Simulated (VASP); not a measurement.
Wanted: the native input for a VASP 6.6.1 run.

| Quantity | Value |
| --- | --- |
| Task | single point |
| Functional | PBEsol |
| Potentials or basis | VASP PAW PBE potentials, release 64 (Zn, Pt) |
| Cutoff | 520 eV |
| k mesh | 16 × 16 × 14 |
| Occupations | gaussian, width 0.15 eV |
| Spin | no spin polarisation |
| Dipole correction | no |
| Further INCAR settings | ALGO = Fast; EDIFF = 1e-06; NBANDS = 18 |

The structure of ZnPt lies in POSCAR:

```
ZnPt
1.0
    2.8640000000      0.0214800000      0.0000000000
    0.0214800000      2.8640000000      0.0000000000
    0.0000000000      0.0000000000      3.5100000000
Zn Pt
1 1
Direct
    0.5000000000      0.5000000000      0.5000000000
    0.0000000000      0.0000000000      0.0000000000
```

This cell differs from its parent crystal: strain +0.0150 x Voigt [0, 0, 0, 0, 0, 1].

One way to write it, as run:

INCAR

```
PREC = Accurate ; ENCUT = 520
EDIFF = 1E-6 ; ISMEAR = 0
SIGMA = 0.15 ; LREAL = False
LASPH = True ; NELM = 80
ALGO = Fast ; ISIF = 2
LWAVE = False ; LCHARG = False
GGA = PS ; NBANDS = 18
```

KPOINTS

```
Automatic mesh
0
Gamma
  16 16 14
```

Potentials or basis: VASP PAW PBE potentials, release 64 (Zn, Pt).

Run with:

```sh
$ cat potpaw_PBE.64/Zn/POTCAR potpaw_PBE.64/Pt/POTCAR > POTCAR
$ mpirun -np 1 vasp_std > vasp.out
```

Results of the run:

| Item | Value |
| --- | --- |
| Pressure | -5.3 GPa |
| Band gap on the k mesh | zero (bands 11 and 12 overlap by 4.69 eV) |

Caveat: the cell differs from its parent crystal (strain +0.0150 x Voigt [0, 0, 0, 0, 0, 1]); the cell stands under tension; the PAW data sets were made with another functional, which shifts forces and pressure a little; spin-orbit coupling is left out, which moves the levels of the heavy elements.

Wall time 5.9 min on 1 thread of Oxide Virtual Turin-like Processor, on a shared host, peak memory 0.37 GiB.
